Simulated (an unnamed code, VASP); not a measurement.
# In17Se19 (Se_In) in two plane-wave programs

Aim: how closely do two programs agree when they are given the same cell, functional and k mesh? The structure shown is the end of the unnamed-code relaxation below.

Program: the unnamed code. Level of theory: plane waves, with VASP 6.6.1 beside it; PBEsol. Results are calculated unless marked as measured.

### Step 1. The structure

The cell holds 36 atoms: 17 In and 19 Se. Its edges and angles: a = 11.988 Å, b = 11.988 Å, c = 19.000 Å, α = 90.0°, β = 90.0°, γ = 120.0°. It derives from InSe (InSe monolayer (from P-6m2)), repeated 3×3×1. Vacuum lies along c. Nearest the centre at fractional (0.333, 0.333, 0.427): Se26 at 0.35 Å, In9 at 2.52 Å, Se21 at 2.71 Å, Se19 at 2.71 Å, Se28 at 2.72 Å, In4 at 4.10 Å, In2 at 4.10 Å, In8 at 4.11 Å. The cell carries charge +1.

### Step 2. The unnamed code: relaxation, PBEsol

The unnamed code runs on its PAW soft_1 files.

This run makes the geometry at which the two programs are then compared.

The input, input.yaml:

```yaml
crystal:
  lattice:
    - [11.98819588, 8.6e-07, 0.0]
    - [-5.99409868, 10.38208175, 0.0]
    - [0.0, 0.0, 19.0]
  atoms:
    - { symbol: In, position: [0.0, 0.0, 0.57298239] }
    - { symbol: In, position: [0.0, 0.0, 0.42701761] }
    - { symbol: Se, position: [0.22222222, 0.11111111, 0.64051539] }
    - { symbol: Se, position: [0.22222222, 0.11111111, 0.35948461] }
    - { symbol: In, position: [0.0, 0.33333333, 0.57298239] }
    - { symbol: In, position: [0.0, 0.33333333, 0.42701761] }
    - { symbol: Se, position: [0.22222222, 0.44444444, 0.64051539] }
    - { symbol: Se, position: [0.22222222, 0.44444444, 0.35948461] }
    - { symbol: In, position: [0.0, 0.66666667, 0.57298239] }
    - { symbol: In, position: [0.0, 0.66666667, 0.42701761] }
    - { symbol: Se, position: [0.22222222, 0.77777778, 0.64051539] }
    - { symbol: Se, position: [0.22222222, 0.77777778, 0.35948461] }
    - { symbol: In, position: [0.33333333, 0.0, 0.57298239] }
    - { symbol: In, position: [0.33333333, 0.0, 0.42701761] }
    - { symbol: Se, position: [0.55555556, 0.11111111, 0.64051539] }
    - { symbol: Se, position: [0.55555556, 0.11111111, 0.35948461] }
    - { symbol: In, position: [0.33333333, 0.33333333, 0.57298239] }
    - { symbol: Se, position: [0.33333333, 0.33333333, 0.42701761] }
    - { symbol: Se, position: [0.55555556, 0.44444444, 0.64051539] }
    - { symbol: Se, position: [0.55555556, 0.44444444, 0.35948461] }
    - { symbol: In, position: [0.33333333, 0.66666667, 0.57298239] }
    - { symbol: In, position: [0.33333333, 0.66666667, 0.42701761] }
    - { symbol: Se, position: [0.55555556, 0.77777778, 0.64051539] }
    - { symbol: Se, position: [0.55555556, 0.77777778, 0.35948461] }
    - { symbol: In, position: [0.66666667, 0.0, 0.57298239] }
    - { symbol: In, position: [0.66666667, 0.0, 0.42701761] }
    - { symbol: Se, position: [0.88888889, 0.11111111, 0.64051539] }
    - { symbol: Se, position: [0.88888889, 0.11111111, 0.35948461] }
    - { symbol: In, position: [0.66666667, 0.33333333, 0.57298239] }
    - { symbol: In, position: [0.66666667, 0.33333333, 0.42701761] }
    - { symbol: Se, position: [0.88888889, 0.44444444, 0.64051539] }
    - { symbol: Se, position: [0.88888889, 0.44444444, 0.35948461] }
    - { symbol: In, position: [0.66666667, 0.66666667, 0.57298239] }
    - { symbol: In, position: [0.66666667, 0.66666667, 0.42701761] }
    - { symbol: Se, position: [0.88888889, 0.77777778, 0.64051539] }
    - { symbol: Se, position: [0.88888889, 0.77777778, 0.35948461] }
total_charge: 1
basis:
  ecutwfc: 420
  xc_grid: 2
hamiltonian:
  xc: pbesol
  pseudopotentials: { kind: paw, paw: { folder: soft_1 }, xc_functional: pbe }
kpoints:
  mp_grid: { grid: [2, 2, 1] }
scf:
  occupations: { method: fixed }
  max_iter: 60
output:
  forces: true
relax:
  f_tol: 0.03
  max_steps: 80
  random_displacement: { amplitude: 0.05, seed: 798 }
```

Started as:

```
$ dft run input.yaml --threads 32 --pin off --max-ram 84787MiB --backend cuda --events-out ev --progress --plain --runs-dir out --max-vram 78GiB
```

Numbers of over 12 decimals in the logs are rounded to 6 here.

The program printed:

```text
[...]
Engine: dft, aarch64-unknown-linux-gnu
[...]
Pseudopotential: In, paw, valence charge 13, recommended cutoff 420 eV (normal), soft_1/In.paw
Pseudopotential: Se, paw, valence charge 16, recommended cutoff 420 eV (normal), soft_1/Se.paw
Functional definition: PBEsol
[...]
Crystal: 36 atoms, lattice volume = 2364.786 Å³
Basis set: ecut = 420 eV, 46077 PW (Γ), exchange–correlation on 162×162×256 points (8 copies of the dense FFT grid, shifted against one another)
Bands: 315, of which v1, the nominal top of the filled ones, is band 262 counted from 1 (261 counted from 0)
[...]
k-points: 4
[...]
Functional: x = pbesol(κ = 0.804, μ = 0.123457), c = pbesol(β = 0.046)
[...]
SCF 1 converged in 10 iterations: F = -197006.906103 eV  dr2 = 9.35e-6
[...]
relax step   1: F+E_penalty+E_count = -197006.90610276 eV  Δ(F+E_penalty+E_count) = +0.000e0 eV  max|allowed force component| = 1.146e0 eV/Å  Δτ_max = 0.0000 Å  (10 SCF iters, dr2 threshold 2.25e-5 eV [...]
[...]
SCF iter   2: F=—  HF=-197007.320727 eV  |F-HF|=—  |Δ(HF+E_count)|=   6.26e-2  Δρ=1.55e-3  dr2=6.92e-2  ethr=5.59e-5  ⟨swp⟩=3.0  Hψ=1751  notcnv=0  defer=204
[...]
SCF iter   7: F=-197007.310618 eV  HF=-197007.310614 eV  |F-HF|=4.10e-6  |Δ(HF+E_count)|=   1.03e-5  Δρ=2.84e-5  dr2=1.62e-5  ethr=1.57e-8  ⟨swp⟩=3.0  Hψ=4056  notcnv=0
SCF 2 converged in 7 iterations: F = -197007.310618 eV  dr2 = 1.62e-5
[...]
SCF 5 converged in 8 iterations: F = -197007.538161 eV  dr2 = 1.59e-8
relax step   5: F+E_penalty+E_count = -197007.53816108 eV  Δ(F+E_penalty+E_count) = -1.599e-3 eV  max|allowed force component| = 1.268e-2 eV/Å  Δτ_max = 0.0132 Å  (8 SCF iters, accepted)
SCF converged after 8 iterations
[...]
--- Relaxed structure (5 steps of the walk, 5 accepted, 0 SCFs on fresh bases) ---
[...]
```

It took 5.6 s on 1 × NVIDIA GB200 (shared by up to 2 runs) with 32 threads of Arm Neoverse V2, shared host; peak memory 1.5 GiB.

### Step 3. VASP: single point, PBEsol

The same cell, functional and mesh now go to VASP, with its own data sets.

Lines of VASP's logs that name or quote its potential files are left out.

The input, INCAR:

```
SYSTEM = In17Se19
PREC = Accurate
ENCUT = 400
EDIFF = 1E-06
NELM = 120
ISMEAR = 0
SIGMA = 0.01
LREAL = Auto
ALGO = Normal
GGA = PS
NELECT = 334
NBANDS = 196
LORBIT = 11
LWAVE = .FALSE.
LCHARG = .FALSE.
ISIF = 2
LASPH = .TRUE.
GGA_COMPAT = .FALSE.
EFERMI = MIDGAP
KPAR = 4
```

The input, POSCAR:

```
In17Se19
1.0
   11.9881958814      0.0000008572      0.0000000000
   -5.9940986831     10.3820817502      0.0000000000
    0.0000000000      0.0000000000     19.0000000000
In Se
17 19
Direct
    0.9929800000      0.9964400000      0.5749700000
    0.9890800000      0.9942600000      0.4299600000
    0.9930300000      0.3299300000      0.5750600000
    0.9891200000      0.3281100000      0.4300600000
    0.0012700000      0.6672900000      0.5745400000
    0.0012100000      0.6672500000      0.4280600000
    0.3387300000      0.9964300000      0.5750800000
    0.3405000000      0.9942400000      0.4300800000
    0.3347100000      0.3340500000      0.5595900000
    0.3387400000      0.6756900000      0.5751500000
    0.3406200000      0.6796800000      0.4301600000
    0.6680600000      0.0006870000      0.5749000000
    0.6680700000      0.0007090000      0.4276600000
    0.6722100000      0.3299400000      0.5751500000
    0.6742100000      0.3279900000      0.4301500000
    0.6721700000      0.6756400000      0.5752300000
    0.6741800000      0.6796000000      0.4302300000
    0.2265800000      0.1179300000      0.6299100000
    0.2164600000      0.0974500000      0.3659700000
    0.2266400000      0.4420300000      0.6299800000
    0.2165700000      0.4523500000      0.3660500000
    0.2214600000      0.7774600000      0.6444900000
    0.2217900000      0.7775000000      0.3581600000
    0.5576800000      0.1109200000      0.6444600000
    0.5574000000      0.1112100000      0.3584100000
    0.3345400000      0.3339200000      0.4085200000
    0.5507000000      0.4420300000      0.6300800000
    0.5707700000      0.4521000000      0.3661500000
    0.5576900000      0.7801600000      0.6445500000
    0.5573900000      0.7795300000      0.3584200000
    0.8886600000      0.1109800000      0.6444500000
    0.8891700000      0.1112900000      0.3583400000
    0.8912400000      0.4471200000      0.6445000000
    0.8908800000      0.4467100000      0.3581400000
    0.8913000000      0.7775300000      0.6444800000
    0.8907500000      0.7773500000      0.3581300000
```

The input, KPOINTS:

```
Automatic mesh
0
Gamma
2 2 1
0 0 0
```

The projector-augmented-wave data sets are In_d and Se (PBE family, release 64).

Started as:

```
$ mpirun -np 4 vasp_std
```

The program printed:

```text
[banner, memory and clock lines left out]
running    4 mpi-ranks, on    1 nodes
[...]
|                                                                             |
|               ----> ADVICE to this user running VASP <----                  |
|                                                                             |
|     You enforced a specific xc type in the INCAR file but a different       |
|     [... a line on the potential file left out ...]
|     I HOPE YOU KNOW WHAT YOU ARE DOING!                                     |
|                                                                             |

 LDA part: xc-table for (Slater+PW92), standard interpolation
 POSCAR, INCAR and KPOINTS ok, starting setup
[...]
entering main loop
       N       E                     dE             d eps       ncg     rms          rms(c)
DAV:   1     0.292078814831E+04    0.29208E+04   -0.12170E+05  1872   0.123E+03
DAV:   2     0.256732925925E+03   -0.26641E+04   -0.26019E+04  1808   0.343E+02
[...]
DAV:   5    -0.141376279691E+03   -0.69936E+00   -0.69854E+00  2040   0.758E+00BRMIX: very serious problems
 the old and the new charge density differ
 old charge density:   335.00000 new  334.00000
BRMIX: very serious problems
 the old and the new charge density differ
 old charge density:   335.00000 new  334.00000
BRMIX: very serious problems
 the old and the new charge density differ
 old charge density:   335.00000 new  334.00000
BRMIX: very serious problems
 the old and the new charge density differ
 old charge density:   335.00000 new  334.00000
    0.214E+01
DAV:   6    -0.137297423379E+03    0.40789E+01   -0.70870E+00  2068   0.183E+01    0.127E+01
DAV:   7    -0.137101277169E+03    0.19615E+00   -0.56210E+00  2232   0.760E+00    0.324E+00
DAV:   8    -0.137043264723E+03    0.58012E-01   -0.70646E-01  2048   0.406E+00    0.243E+00
DAV:   9    -0.137032817415E+03    0.10447E-01   -0.12877E-01  2176   0.924E-01    0.102E+00
[...]
DAV:  21    -0.137010666202E+03   -0.51844E-05   -0.59215E-07  1080   0.254E-03    0.642E-04
DAV:  22    -0.137010667509E+03   -0.13064E-05   -0.19282E-07  1016   0.187E-03    0.416E-04
DAV:  23    -0.137010668128E+03   -0.61968E-06   -0.94298E-08   960   0.157E-03
   1 F= -.13701067E+03 E0= -.13701067E+03  d E =0.000000E+00
```

OUTCAR, selected parts (step 3):

```text
  Total       -1.5148219     -1.4628471     -4.8811925     -0.0113529     -0.0239593     -0.0083894
  in kB       -1.0263141     -0.9911003     -3.3070794     -0.0076917     -0.0162328     -0.0056839
  external PRESSURE =      -1.7748313 kB  Pullay stress =       0.0000000 kB

 POSITION                                       TOTAL-FORCE (eV/Angst)
 -----------------------------------------------------------------------------------
      5.93128     10.34512     10.92443         0.003957      0.001104     -0.020485
      5.89759     10.32249      8.16924        -0.000537     -0.002514      0.019315
      9.92701      3.42536     10.92614         0.002919      0.000854     -0.019270
      9.89104      3.40647      8.17114        -0.001847      0.000964      0.016158
     -3.98458      6.92786     10.91626        -0.000400      0.001392     -0.019868
     -3.98506      6.92744      8.13314         0.001084     -0.000333      0.015756
     -1.91194     10.34502     10.92652        -0.001858      0.002298     -0.022242
     -1.87759     10.32228      8.17152         0.001436     -0.000684      0.019367
      2.01024      3.46813     10.63221        -0.000945     -0.001266     -0.021000
      0.01073      7.01507     10.92785         0.001692     -0.003307     -0.019638
      0.00935      7.05649      8.17304        -0.001916     -0.002793      0.019174
      8.00472      0.00713     10.92310        -0.002222     -0.000673     -0.019763
      8.00470      0.00736      8.12554        -0.001653     -0.001377      0.018509
      6.08089      3.42546     10.92785        -0.004222      0.000723     -0.019941
[...]
-----------------------------------------------------------------------------------
    total drift:                               -0.001786      0.021280     -0.001779

  FREE ENERGIE OF THE ION-ELECTRON SYSTEM (eV)
  ---------------------------------------------------
  free  energy   TOTEN  =      -137.0106681284 eV

  energy  without entropy=     -137.0106681284  energy(sigma->0) =     -137.01066813

[... 3 further parts left out ...]
[key lines of the parts left out:]
E-fermi :  -1.7183
```

### Step 4. Differences

Known differences besides the potentials themselves: fixed occupations in the unnamed code, narrow Gaussian smearing in VASP; the cutoff is 420 eV in the unnamed code and 400 eV in VASP (PREC = Accurate, projectors in real space); the unnamed code makes its cores anew for this functional, VASP keeps those of its PBE data sets. Total energies have different zeros and are not compared.

Both answers:

```csv
quantity,unnamed code,VASP,difference
gap on the k mesh (eV),1.175,1.173,+0.003
```

The largest component of a force difference here is 24 meV/Å. A gap on the mesh is an upper bound, since the band edges may lie between its points. The cell carries a charge of +1 e against a uniform background, so its pressure also hangs on how the neutralising background is counted, and in a defect's cell a gap may be the spacing between its levels.

### Step 5. Outcome

| Property | Result |
| --- | --- |
| difference in gap on the k mesh (single point, PBEsol) | 0.0026 eV |
| r.m.s. force difference (single point, PBEsol) | 11 meV/Å |

The r.m.s. force difference is 11 meV/Å (single point, PBEsol), within the 12 meV/Å picked in this series as the mark of a large difference. The data sets hold unlike numbers of valence electrons (524 in the unnamed code and 334 in VASP), so part of the differences may come from the potentials. Such differences can come from data sets, numerical settings and the points named under the comparisons, not from the functional's error against experiment.

[Lines on the potential files, build, host, timing and source positions are cut from VASP's logs without a mark.]

[Logs are printed without paths, hosts, clocks, repeated set-up lines and the standing remarks that a program may print on its own settings, such as how far it seeks lower states.]

[Hosts, paths, dates, database ids (printed as entryN), source tags and the programs' standing remarks are cut or masked in the printed files.]

[VASP runs that did not converge can be left out without a line of their own.]
